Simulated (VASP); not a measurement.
# Fe, relaxation of the cell: which settings are enough?

Fe, Im-3m (no. 229), 1 atom in the cell. PBEsol; PAW potentials Fe (PBE set). VASP 6.6.1. The cell is changed on purpose: volume scaled by 1.1.

Wanted: cell volume within 0.05 %; lattice lengths within 0.03 %; shortest distances from each atom, periodic images included within 0.002 Å.

What the run is for: cell; Accuracy asked: tight.

The series start from Plane-wave cutoff (eV): 400; Smearing width (eV): 0.07; k-point mesh: 14 × 14 × 14; Relaxation passes: 2; Ionic threshold (EDIFFG): -0.005; Electronic threshold (eV): 1e-6; Precision mode (PREC): Accurate; Relaxation algorithm: IBRION=2 POTIM=0.5. Each series keeps the choices made before it, and each single choice may use up half of a tolerance. Times cover all steps of a run.

## Plane-wave cutoff (eV)

| Plane-wave cutoff (eV) | Cell volume (Å³) | Lattice lengths, largest deviation against the largest value | Shortest distances from each atom, periodic images included, largest deviation (Å) | Time (s) |
|---|---|---|---|---|
| 270 | 10.71 | 0.44 % | 0.0107 | 17 |
| 310 | 10.85 | 0.024 % | 0.0006 | 20 |
| 350 | 10.83 | 0.063 % | 0.0015 | 20 |
| 400 | 10.83 | 0.079 % | 0.0019 | 26 |
| 470 | 10.85 | 0.00041 % | 0.0000 | 25 |
| 570 | 10.86 | 0.0025 % | 0.0001 | 34 |
| 710 (reference) | 10.85 | 0 % | 0.0000 | 34 |

Chosen: 470, the loosest value from which every tighter one stays within half of the tolerance.

## Smearing width (eV)

| Smearing width (eV) | Cell volume (Å³) | Lattice lengths, largest deviation against the largest value | Shortest distances from each atom, periodic images included, largest deviation (Å) | Time (s) |
|---|---|---|---|---|
| 0.3 | 10.83 | 0.062 % | 0.0015 | 27 |
| 0.2 | 10.85 | 0.026 % | 0.0006 | 23 |
| 0.15 | 10.85 | 0.021 % | 0.0005 | 23 |
| 0.1 | 10.85 | 0.012 % | 0.0003 | 24 |
| 0.07 (reference) | 10.85 | 0 % | 0.0000 | 25 |
| 0.04 | crashed | crashed | crashed | 97 |

Chosen: 0.07; the next looser run is off by more than half of the tolerance, so convergence isn't shown beyond this value.

These runs use the 14 × 14 × 14 mesh.

VASP's message at the runs that stop: internal error in RAD_INT: RHOPS /= RHOAE If you are not a developer, you should not encounter this problem. Please submit a bug report.

## k-point mesh

| k-point mesh | Cell volume (Å³) | Lattice lengths, largest deviation against the largest value | Shortest distances from each atom, periodic images included, largest deviation (Å) | Time (s) |
|---|---|---|---|---|
| 5 × 5 × 5 | 10.74 | 0.23 % | 0.0055 | 18 |
| 7 × 7 × 7 | 10.91 | 0.31 % | 0.0074 | 12 |
| 9 × 9 × 9 | 10.79 | 0.076 % | 0.0018 | 20 |
| 11 × 11 × 11 | 10.94 | 0.38 % | 0.0092 | 23 |
| 14 × 14 × 14 | 10.85 | 0.13 % | 0.0032 | 25 |
| 17 × 17 × 17 (reference) | 10.81 | 0 % | 0.0000 | 28 |

Chosen: 17 × 17 × 17; the next looser run is off by more than half of the tolerance, so convergence isn't shown beyond this value.

## Relaxation passes

| Relaxation passes | Cell volume (Å³) | Lattice lengths, largest deviation against the largest value | Shortest distances from each atom, periodic images included, largest deviation (Å) | Time (s) |
|---|---|---|---|---|
| 1 | 10.81 | 0 % | 0.0000 | 26 |
| 2 | 10.81 | 0 % | 0.0000 | 28 |
| 3 (reference) | 10.81 | 0 % | 0.0000 | 35 |

Chosen: 1.

## Ionic threshold (EDIFFG)

| Ionic threshold (EDIFFG) | Cell volume (Å³) | Lattice lengths, largest deviation against the largest value | Shortest distances from each atom, periodic images included, largest deviation (Å) | Time (s) |
|---|---|---|---|---|
| -0.05 | 10.84 | 0.087 % | 0.0021 | 17 |
| -0.02 | 10.81 | 0 % | 0.0000 | 24 |
| -0.01 | 10.81 | 0 % | 0.0000 | 24 |
| -0.005 | 10.81 | 0 % | 0.0000 | 26 |
| -0.002 (reference) | 10.81 | 0 % | 0.0000 | 24 |

Chosen: -0.02.

## Electronic threshold (eV)

| Electronic threshold (eV) | Cell volume (Å³) | Lattice lengths, largest deviation against the largest value | Shortest distances from each atom, periodic images included, largest deviation (Å) | Time (s) |
|---|---|---|---|---|
| 0.0001 | 10.85 | 0.11 % | 0.0026 | 14 |
| 1e-5 | 10.84 | 0.089 % | 0.0021 | 15 |
| 1e-6 | 10.81 | 0.0025 % | 0.0001 | 24 |
| 1e-7 (reference) | 10.81 | 0 % | 0.0000 | 28 |

Chosen: 1e-6.

## Precision mode (PREC)

| Precision mode (PREC) | Cell volume (Å³) | Lattice lengths, largest deviation against the largest value | Shortest distances from each atom, periodic images included, largest deviation (Å) | Time (s) |
|---|---|---|---|---|
| Normal | 10.81 | 0 % | 0.0000 | 15 |
| Accurate (reference) | 10.81 | 0 % | 0.0000 | 24 |

Chosen: Normal.

## Relaxation algorithm

| Relaxation algorithm | Cell volume (Å³) | Lattice lengths, largest deviation against the largest value | Shortest distances from each atom, periodic images included, largest deviation (Å) | Time (s) |
|---|---|---|---|---|
| IBRION=2 POTIM=0.5 | 10.81 | 0 % | 0.0000 | 15 |
| IBRION=2 POTIM=0.2 | 10.8 | 0.036 % | 0.0009 | 13 |
| IBRION=1 POTIM=0.5 | 10.8 | 0.022 % | 0.0005 | 16 |
| IBRION=1 POTIM=0.2 | 10.82 | 0.019 % | 0.0005 | 14 |

Chosen: IBRION=2 POTIM=0.5; no other choice that stays within half of the tolerance saves 30 % of the time.

## All choices together

| Input | Cell volume (Å³) | Lattice lengths, largest deviation against the largest value | Shortest distances from each atom, periodic images included, largest deviation (Å) | Time (s) |
|---|---|---|---|---|
| the program's defaults (naive) | 10.74 | 0.21 % | 0.0051 | 2.5 |
| chosen settings | 10.81 | 0.0012 % | 0.0000 | 15 |
| reference settings throughout | 10.81 | 0 % | 0.0000 | 57 |

The chosen settings stay within the tolerance of the reference run, but the reference itself isn't shown to be converged in: Smearing width (eV), k-point mesh.

Values of the reference run: Lattice lengths: 2.413, 2.413, 2.413 Å; Shortest distances from each atom, periodic images included: 2.413, 2.413, 2.413, 2.413 Å.

## The input

INCAR.step1:
```
SYSTEM = Fe
GGA = PS
ISPIN = 2
MAGMOM = 3
LORBIT = 11
ISMEAR = 0
SIGMA = 0.07
LWAVE = .False.
LCHARG = .False.
NSW = 80
PREC = Normal
LASPH = .True.
LREAL = .False.
ALGO = Normal
EDIFF = 1E-6
NELM = 200
GGA_COMPAT = .False.
IBRION = 2
ISIF = 3
EDIFFG = -0.02
NELMIN = 4
ENCUT = 470
LMAXMIX = 4
KPAR = 4
POTIM = 0.5
```

INCAR.step2, as INCAR.step1 but for:
```
- NSW = 80
- IBRION = 2
- ISIF = 3
- EDIFFG = -0.02
- NELMIN = 4
- POTIM = 0.5
+ ISIF = 2
```

KPOINTS:
```
Automatic mesh
0
Gamma
  17 17 17
  0 0 0
```

POSCAR.step1:
```
Fe
1.0
   -1.4895802066      1.4895802066      1.4895802066
    1.4895802066     -1.4895802066      1.4895802066
    1.4895802066      1.4895802066     -1.4895802066
Fe
1
Direct
    0.0000000000      0.0000000000      0.0000000000
```

Commands (each step's output is kept before the next begins):
```
cat potpaw_PBE.64/Fe/POTCAR > POTCAR
cp INCAR.step1 INCAR
cp POSCAR.step1 POSCAR
mpirun -np 4 vasp_std > vasp.out
cp CONTCAR POSCAR
cp INCAR.step2 INCAR
mpirun -np 4 vasp_std > vasp.out
```

The chosen input took VASP 6.6.1 15 s on 4 cores (Intel Xeon 6975P-C (Granite Rapids)), a shared host.

## An input that fails: too few ionic steps

It ends without the result that was asked for.

Changes against the starting input:
```
(steps 1 and 2)
- NSW = 80
- NELM = 200
+ NSW = 2
+ NELM = 98
```
